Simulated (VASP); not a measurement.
# HgSe: band edges, masses and strain

Aim: the gap of HgSe, the masses at its band edges and their response to strain. The start is a cell from a database of measured crystal structures.

Calculated with VASP 6.6.1; PBEsol; plane waves and PAW (Hg, Se), in the first sound run; inputs show where later runs differ.

## (1) The structure

It takes space group F-43m (No. 216, cubic). The conventional cell has a = 6.078 Å, b = 6.078 Å, c = 6.078 Å, α = 90.00°, β = 90.00°, γ = 90.00°. Nearest to Hg lie 4 Se at 2.63 Å. Nearest to Se lie 4 Hg at 2.63 Å. Farther neighbours and most contacts between anions are not listed.

## (2) Relaxation of the atoms

The cell is kept as given; the atoms are relaxed first, so that no residual force shifts the band edges.

INCAR

```
SYSTEM = HgSe
PREC = Accurate
ENCUT = 400
EDIFF = 1E-06
NELM = 100
ISMEAR = 0
SIGMA = 0.02
LREAL = .FALSE.
ALGO = Normal
GGA = PS
NBANDS = 15
LORBIT = 11
LWAVE = .FALSE.
LCHARG = .FALSE.
KPAR = 4
IBRION = 2
NSW = 40
ISIF = 2
EDIFFG = -0.005
```

POSCAR

```
HgSe
1.0
    0.0000000000      3.0390000000      3.0390000000
    3.0390000000      0.0000000000      3.0390000000
    3.0390000000      3.0390000000      0.0000000000
Hg Se
1 1
Direct
    0.0000000000      0.0000000000      0.0000000000
    0.2500000000      0.2500000000      0.2500000000
```

KPOINTS

```
Automatic mesh
0
Gamma
8 8 8
0 0 0
```

The projector-augmented-wave data sets are Hg and Se (PBE family, release 64).

Launch:

```bash
> mpirun -np 4 vasp_std
```

What it wrote:

```text
[banner, memory and clock lines left out]
running    4 mpi-ranks, on    1 nodes
 distrk:  each k-point on    1 cores,    4 groups
 distr:  one band on    1 cores,    1 groups

 POSCAR found type information on POSCAR HgSe
 POSCAR found :  2 types and       2 ions
|                                                                             |
|               ----> ADVICE to this user running VASP <----                  |
|                                                                             |
|     You enforced a specific xc type in the INCAR file but a different       |
|     [... a line on the potential file left out ...]
|     I HOPE YOU KNOW WHAT YOU ARE DOING!                                     |
|                                                                             |

 LDA part: xc-table for (Slater+PW92), standard interpolation
 POSCAR, INCAR and KPOINTS ok, starting setup
 FFT: planning ... GRIDC
 FFT: planning ... GRID_SOFT
 FFT: planning ... GRID
 WAVECAR not read
 entering main loop
       N       E                     dE             d eps       ncg     rms          rms(c)
DAV:   1     0.925547666517E+02    0.92555E+02   -0.74882E+03   910   0.863E+02
DAV:   2    -0.182977392482E+01   -0.94385E+02   -0.89088E+02  1080   0.227E+02
DAV:   3    -0.509918832244E+01   -0.32694E+01   -0.32634E+01   968   0.437E+01
DAV:   4    -0.511237865771E+01   -0.13190E-01   -0.13190E-01  1164   0.281E+00
DAV:   5    -0.511244855294E+01   -0.69895E-04   -0.69895E-04   975   0.181E-01    0.794E+00
DAV:   6    -0.481298198212E+01    0.29947E+00   -0.53089E-01  1149   0.110E+01    0.619E+00
DAV:   7    -0.479941502255E+01    0.13567E-01   -0.12321E-01   975   0.267E+00    0.275E+00
DAV:   8    -0.479702855390E+01    0.23865E-02   -0.16181E-02  1010   0.164E+00    0.197E-01
DAV:   9    -0.479674935656E+01    0.27920E-03   -0.16545E-03  1052   0.614E-01    0.662E-02
DAV:  10    -0.479674147665E+01    0.78799E-05   -0.13472E-04  1045   0.136E-01    0.297E-02
DAV:  11    -0.479675082603E+01   -0.93494E-05   -0.59679E-05   996   0.977E-02    0.325E-02
DAV:  12    -0.479674667737E+01    0.41487E-05   -0.15085E-05  1017   0.573E-02    0.774E-03
DAV:  13    -0.479674673541E+01   -0.58033E-07   -0.78410E-07   541   0.618E-03
   1 F= -.47967467E+01 E0= -.47967166E+01  d E =-.479675E+01
 curvature:   0.00 expect dE= 0.000E+00 dE for cont linesearch  0.000E+00
 trial: gam= 0.00000 g(F)=  0.769E-49 g(S)=  0.000E+00 ort = 0.000E+00 (trialstep = 0.100E+01)
 search vector abs. value=  0.100E-09
 reached required accuracy - stopping structural energy minimisation
```

The job ended after 7 s (4 MPI ranks of Intel Xeon Platinum 8488C (Sapphire Rapids), shared host; peak memory 0.61 GiB; 26 s of CPU time).

The logs omit lines about the potential files and the build; timing stands in the text.

From OUTCAR (step 2):

```text
ion  position               nearest neighbor table
   1  0.000  0.000  0.000-   2 2.63   2 2.63   2 2.63   2 2.63
   2  0.250  0.250  0.250-   1 2.63   1 2.63   1 2.63   1 2.63

  LATTYP: Found a face centered cubic cell.
 ALAT       =     6.0780000000

 Subroutine GETGRP returns: Found 24 space group operations
 (whereof 24 operations were pure point group operations)

The static configuration has the point symmetry T_d .

 Found     29 irreducible k-points:

   k-points           NKPTS =     29   k-points in BZ     NKDIM =     29   number of bands    NBANDS=     15

   dimension x,y,z NGX =    28 NGY =   28 NGZ =   28
   dimension x,y,z NGXF=    56 NGYF=   56 NGZF=   56

   ENCUT  =  400.0 eV  29.40 Ry    5.42 a.u.   7.01  7.01  7.01*2*pi/ulx,y,z

   NELECT =      18.0000    total number of electrons

 k-points in reciprocal lattice and weights: Automatic mesh
   0.00000000  0.00000000  0.00000000       0.002
   0.12500000  0.00000000  0.00000000       0.016
   0.25000000  0.00000000  0.00000000       0.016
   0.37500000  0.00000000  0.00000000       0.016
   0.50000000  0.00000000  0.00000000       0.008
   0.12500000  0.12500000  0.00000000       0.012
   0.25000000  0.12500000  0.00000000       0.047
   0.37500000  0.12500000  0.00000000       0.047
   0.50000000  0.12500000  0.00000000       0.047
[...]
-0.37500000  0.50000000  0.12500000       0.023
  -0.25000000  0.50000000  0.25000000       0.012

 average (electrostatic) potential at core
       1 -41.1936       2 -56.4654

 E-fermi :   1.6398

 k-point     1 :       0.0000    0.0000    0.0000
  band No.  band energies     occupation
    ...
      6      -4.8003      2.00000
      7       0.6005      2.00000
      8       1.6338      1.33333
      9       1.6338      1.33333
     10       1.6338      1.33333
     11       7.0459      0.00000
     12       7.0459      0.00000
     13       7.0459      0.00000
     14       9.9492      0.00000
     15      12.9127      0.00000

 k-point     2 :       0.1250    0.0000    0.0000
  band No.  band energies     occupation
    ...
      5      -4.8028      2.00000
      6      -4.8028      2.00000
      7      -0.2753      2.00000
      8       1.4715      2.00000
      9       1.4715      2.00000
     10       2.2075      0.00000
     11       6.6901      0.00000
     12       7.2664      0.00000
     13       7.2664      0.00000
     14      10.9620      0.00000
    ...

 k-point     3 :       0.2500    0.0000    0.0000
  band No.  band energies     occupation
    ...
      5      -4.7976      2.00000
      6      -4.7976      2.00000
      7      -1.6695      2.00000
      8       1.1105      2.00000
      9       1.1105      2.00000
     10       2.6357      0.00000
     11       6.9014      0.00000
     12       7.6550      0.00000
     13       7.6550      0.00000
     14      11.0329      0.00000
    ...

  Total        0.6332003      0.6332003      0.6332003     -0.0000000      0.0000000      0.0000000
  in kB       18.0729725     18.0729725     18.0729725     -0.0000000      0.0000000      0.0000000
  external PRESSURE =      18.0729725 kB  Pullay stress =       0.0000000 kB

  energy-cutoff  :      400.00
  volume of cell :       56.13
      direct lattice vectors                 reciprocal lattice vectors
     0.000000000  3.039000000  3.039000000    -0.164527805  0.164527805  0.164527805
     3.039000000  0.000000000  3.039000000     0.164527805 -0.164527805  0.164527805
     3.039000000  3.039000000  0.000000000     0.164527805  0.164527805 -0.164527805

 POSITION                                       TOTAL-FORCE (eV/Angst)
 -----------------------------------------------------------------------------------
      0.00000      0.00000      0.00000         0.000000      0.000000      0.000000
      1.51950      1.51950      1.51950        -0.000000     -0.000000     -0.000000
 -----------------------------------------------------------------------------------
    total drift:                               -0.000000     -0.000000     -0.000000

  FREE ENERGIE OF THE ION-ELECTRON SYSTEM (eV)
  ---------------------------------------------------
  free  energy   TOTEN  =        -4.7967467354 eV

  energy  without entropy=       -4.7966864767  energy(sigma->0) =       -4.79671661

 reached required accuracy - stopping structural energy minimisation

 total charge
# of ion       s       p       d       tot
------------------------------------------
    1        0.715   0.420   9.381  10.515
    2        1.464   2.297   0.037   3.798
--------------------------------------------------
tot          2.179   2.717   9.418  14.313

[... 3 further parts left out ...]
```

CONTCAR:

```
HgSe
   1.00000000000000
     0.0000000000000000    3.0390000000000001    3.0390000000000001
     3.0390000000000001    0.0000000000000000    3.0390000000000001
     3.0390000000000001    3.0390000000000001    0.0000000000000000
  Hg              Se
     1     1
Direct
     0.0000000000000000    0.0000000000000000    0.0000000000000000
     0.2500000000000000    0.2500000000000000    0.2500000000000000
```

The k-mesh is coarse for a metal. The PAW data sets were made with PBE, which is usual practice but a small mismatch for other functionals. The run keeps the 24 symmetry operations of its start, so it cannot find a distortion of lower symmetry.

The forces vanish from the start, and no atom moves.

Numbers from this step:

```yaml
scf_cycles: 13
electrons: 18
bands: 15
irreducible_k_points: 29
symmetry_operations: 24
free_energy_toten: -4.797 eV
fermi_energy: 1.640 eV
pressure: 1.807 GPa
metallic: yes
```

## (3) Bands on a dense mesh

A dense even mesh and a path are solved together, since either alone can miss a band edge.

INCAR: that of step 2 with these lines changed.

```diff
@@ -10,3 +10,3 @@
 GGA = PS
-NBANDS = 15
+NBANDS = 21
 LORBIT = 11
@@ -15,5 +15,2 @@
 KPAR = 4
-IBRION = 2
-NSW = 40
 ISIF = 2
-EDIFFG = -0.005
```

POSCAR is that of step 2.

KPOINTS

```
Automatic mesh
0
Gamma
12 12 12
0 0 0
```

KPOINTS_OPT

```
Line mode
24
Line-mode
Reciprocal
  0.00000000   0.00000000   0.00000000 GAMMA
  0.50000000   0.00000000   0.50000000 X

  0.50000000   0.00000000   0.50000000 X
  0.50000000   0.25000000   0.75000000 W

  0.50000000   0.25000000   0.75000000 W
  0.37500000   0.37500000   0.75000000 K

  0.37500000   0.37500000   0.75000000 K
  0.00000000   0.00000000   0.00000000 GAMMA

  0.00000000   0.00000000   0.00000000 GAMMA
  0.50000000   0.50000000   0.50000000 L

  0.50000000   0.50000000   0.50000000 L
  0.62500000   0.25000000   0.62500000 U

  0.62500000   0.25000000   0.62500000 U
  0.50000000   0.25000000   0.75000000 W

  0.50000000   0.25000000   0.75000000 W
  0.50000000   0.50000000   0.50000000 L

  0.50000000   0.50000000   0.50000000 L
  0.37500000   0.37500000   0.75000000 K

  0.62500000   0.25000000   0.62500000 U
  0.50000000   0.00000000   0.50000000 X
```

Launch:

```bash
> mpirun -np 4 vasp_std
```

What it wrote:

```text
[banner, memory and clock lines left out]
running    4 mpi-ranks, on    1 nodes
 distrk:  each k-point on    1 cores,    4 groups
 distr:  one band on    1 cores,    1 groups

 POSCAR found type information on POSCAR HgSe
 POSCAR found :  2 types and       2 ions
 [... a notice as in an earlier step ...]

 LDA part: xc-table for (Slater+PW92), standard interpolation
 POSCAR, INCAR and KPOINTS ok, starting setup
 FFT: planning ... GRIDC
 FFT: planning ... GRID_SOFT
 FFT: planning ... GRID
 WAVECAR not read
 entering main loop
       N       E                     dE             d eps       ncg     rms          rms(c)
DAV:   1     0.100595477429E+03    0.10060E+03   -0.70089E+03  3088   0.617E+02
DAV:   2    -0.127267376189E+01   -0.10187E+03   -0.93842E+02  3447   0.183E+02
DAV:   3    -0.509979997774E+01   -0.38271E+01   -0.38059E+01  3663   0.360E+01
DAV:   4    -0.511361548149E+01   -0.13816E-01   -0.13815E-01  3354   0.226E+00
DAV:   5    -0.511366827180E+01   -0.52790E-04   -0.52790E-04  3667   0.129E-01    0.794E+00
DAV:   6    -0.481562431027E+01    0.29804E+00   -0.32616E-01  3707   0.783E+00    0.624E+00
DAV:   7    -0.480110486784E+01    0.14519E-01   -0.94143E-02  3579   0.179E+00    0.274E+00
DAV:   8    -0.479865211406E+01    0.24528E-02   -0.13039E-02  3384   0.110E+00    0.175E-01
DAV:   9    -0.479844191748E+01    0.21020E-03   -0.10043E-03  3519   0.377E-01    0.576E-02
DAV:  10    -0.479843817823E+01    0.37393E-05   -0.93573E-05  3502   0.860E-02    0.316E-02
DAV:  11    -0.479844509253E+01   -0.69143E-05   -0.32818E-05  3405   0.545E-02    0.241E-02
DAV:  12    -0.479844378045E+01    0.13121E-05   -0.51699E-06  3449   0.244E-02    0.797E-03
DAV:  13    -0.479844373504E+01    0.45416E-07   -0.44321E-07  1865   0.324E-03
   1 F= -.47984437E+01 E0= -.47984348E+01  d E =-.178544E-04
 Start KPOINTS_OPT (optional k-point list driver)
k-point batch [1-72\240]
       N       E                     dE             ncg
DAV:   1     0.173063143988E+04   -0.30807E+05     3088
DAV:   2    -0.550347399042E+04   -0.72341E+04     3454
DAV:   3    -0.576408414617E+04   -0.26061E+03     3693
DAV:   4    -0.576503451255E+04   -0.95037E+00     3445
DAV:   5    -0.576503820127E+04   -0.36887E-02     3710
DAV:   6    -0.576503822897E+04   -0.27697E-04     3460
DAV:   7    -0.576503822922E+04   -0.25636E-06     3065
[...]
k-point batch [217-240\240]
       N       E                     dE             ncg
DAV:   1     0.250366193469E+05   -0.12453E+05     1040
DAV:   2     0.226459973489E+05   -0.23906E+04     1141
DAV:   3     0.225656139856E+05   -0.80383E+02     1213
DAV:   4     0.225653288454E+05   -0.28514E+00     1158
DAV:   5     0.225653276666E+05   -0.11788E-02     1229
DAV:   6     0.225653276571E+05   -0.95180E-05     1148
DAV:   7     0.225653276570E+05   -0.93853E-07     1003
```

Run time: 38 s. Hardware: 4 MPI ranks; peak memory 0.85 GiB; 2.5 min of CPU time.

OUTCAR, selected parts (step 3):

```text
The static configuration has the point symmetry T_d .

 Found     72 irreducible k-points:

   k-points           NKPTS =     72   k-points in BZ     NKDIM =     72   number of bands    NBANDS=     21

   NELECT =      18.0000    total number of electrons

 E-fermi :   1.6388

 k-point     1 :       0.0000    0.0000    0.0000
  band No.  band energies     occupation
    ...
      6      -4.8006      2.00000
      7       0.6000      2.00000
      8       1.6327      1.33333
      9       1.6327      1.33333
     10       1.6327      1.33333
     11       7.0456      0.00000
     12       7.0456      0.00000
     13       7.0456      0.00000
     14       9.9486      0.00000
     15      12.9122      0.00000
    ...

 k-point     2 :       0.0833    0.0000    0.0000
  band No.  band energies     occupation
    ...
      5      -4.8021      2.00000
      6      -4.8021      2.00000
      7       0.1303      2.00000
      8       1.5573      2.00000
      9       1.5573      2.00000
     10       1.9713      0.00000
     11       6.8245      0.00000
     12       7.1501      0.00000
     13       7.1501      0.00000
     14      10.4998      0.00000
    ...

  Total        0.6317098      0.6317098      0.6317098      0.0000000     -0.0000000     -0.0000000
  in kB       18.0304302     18.0304302     18.0304302      0.0000000     -0.0000000     -0.0000000
  external PRESSURE =      18.0304302 kB  Pullay stress =       0.0000000 kB

  FREE ENERGIE OF THE ION-ELECTRON SYSTEM (eV)
  ---------------------------------------------------
  free  energy   TOTEN  =        -4.7984437350 eV

  energy  without entropy=       -4.7984258806  energy(sigma->0) =       -4.79843481

 total charge
# of ion       s       p       d       tot
------------------------------------------
    1        0.715   0.420   9.381  10.516
    2        1.464   2.296   0.037   3.797
--------------------------------------------------
tot          2.179   2.716   9.418  14.313

[... 7 parts as in an earlier step ...]

[... 6 further parts left out ...]
```

Numbers from this step:

```
bands                : 21
irreducible k-points : 72
free energy (TOTEN)  : -4.798 eV
Fermi energy         : 1.639 eV
pressure             : 1.803 GPa
```

Electronic bands along the path, in eV, zero at the Fermi level; # counts the bands kept:

```csv
point,#5,#6,#7,#8,#9,#10,#11,#12
Γ,-6.44,-1.04,-0.01,-0.01,-0.01,5.41,5.41,5.41
0.52 of the way,-6.38,-3.35,-1.37,-1.37,2.31,3.40,7.31,7.31
X,-6.07,-5.15,-2.35,-2.35,2.71,2.85,8.34,9.78
0.52 of the way,-5.93,-5.26,-2.60,-2.42,3.15,3.65,7.81,7.86
W,-5.82,-5.36,-2.81,-2.47,3.60,5.02,5.99,7.32
0.52 of the way,-5.88,-5.33,-2.90,-2.17,3.23,4.54,6.86,7.68
K,-5.91,-5.32,-2.95,-1.92,2.86,4.40,7.82,8.17
0.52 of the way,-6.39,-3.52,-1.61,-0.52,1.81,5.02,5.96,6.15
Γ,-6.44,-1.04,-0.01,-0.01,-0.01,5.41,5.41,5.41
0.48 of the way,-6.44,-3.18,-0.50,-0.50,0.98,5.20,5.99,5.99
L,-6.12,-5.60,-1.00,-1.00,1.02,6.17,6.17,6.89
0.48 of the way,-6.08,-5.39,-2.18,-1.33,2.24,5.24,6.83,6.90
U,-5.91,-5.32,-2.95,-1.92,2.86,4.40,7.82,8.17
0.48 of the way,-5.88,-5.33,-2.90,-2.17,3.23,4.54,6.86,7.68
W,-5.82,-5.36,-2.81,-2.47,3.60,5.02,5.99,7.32
0.48 of the way,-6.05,-5.32,-2.48,-1.58,2.68,5.15,6.19,7.78
L,-6.12,-5.60,-1.00,-1.00,1.02,6.17,6.17,6.89
0.48 of the way,-6.08,-5.39,-2.18,-1.33,2.24,5.24,6.83,6.90
K,-5.91,-5.32,-2.95,-1.92,2.86,4.40,7.82,8.17
jump to U,-5.91,-5.32,-2.95,-1.92,2.86,4.40,7.82,8.17
0.52 of the way,-6.00,-5.21,-2.58,-2.24,2.79,3.31,8.11,9.18
X,-6.07,-5.15,-2.35,-2.35,2.71,2.85,8.34,9.78
```

Of the projections kept (Hg, Se), the largest for each band there; the rest of the weight can lie on other orbitals:

```csv
point,#5,#6,#7,#8,#9,#10,#11,#12
Γ,Hg 1.00,Hg 0.65,Se 0.71,Se 0.71,Se 0.71,Hg 0.76,Hg 0.76,Hg 0.76
X,Hg 0.95,Hg 0.78,Se 0.71,Se 0.71,Hg 0.58,Hg 0.71,Se 0.83,Hg 0.52
W,Hg 0.95,Hg 0.70,Se 0.72,Se 0.58,Se 0.56,Se 0.61,Hg 0.69,Se 0.53
K,Hg 0.94,Hg 0.70,Se 0.62,Se 0.69,Hg 0.57,Se 0.56,Se 0.76,Hg 0.50
Γ,Hg 1.00,Hg 0.65,Se 0.71,Se 0.71,Se 0.71,Hg 0.76,Hg 0.76,Hg 0.76
L,Hg 0.96,Hg 0.54,Se 0.70,Se 0.70,Hg 0.64,Hg 0.67,Hg 0.67,Se 0.78
```

At 1.8 GPa the cell is away from the equilibrium volume of this level: left free, it would expand.

(Part 1 of 3 ends here.)

[Lines on the potential files, build, host, timing and source positions are cut from VASP's logs without a mark.]

[Logs are printed without paths, hosts, clocks, repeated set-up lines and the standing remarks that a program may print on its own settings, such as how far it seeks lower states.]

[Hosts, paths, dates, database ids (printed as entryN), source tags and the programs' standing remarks are cut or masked in the printed files.]

[In band tables of VASP the shares of atoms and orbitals are scaled to a sum of 1 inside the atoms' spheres.]
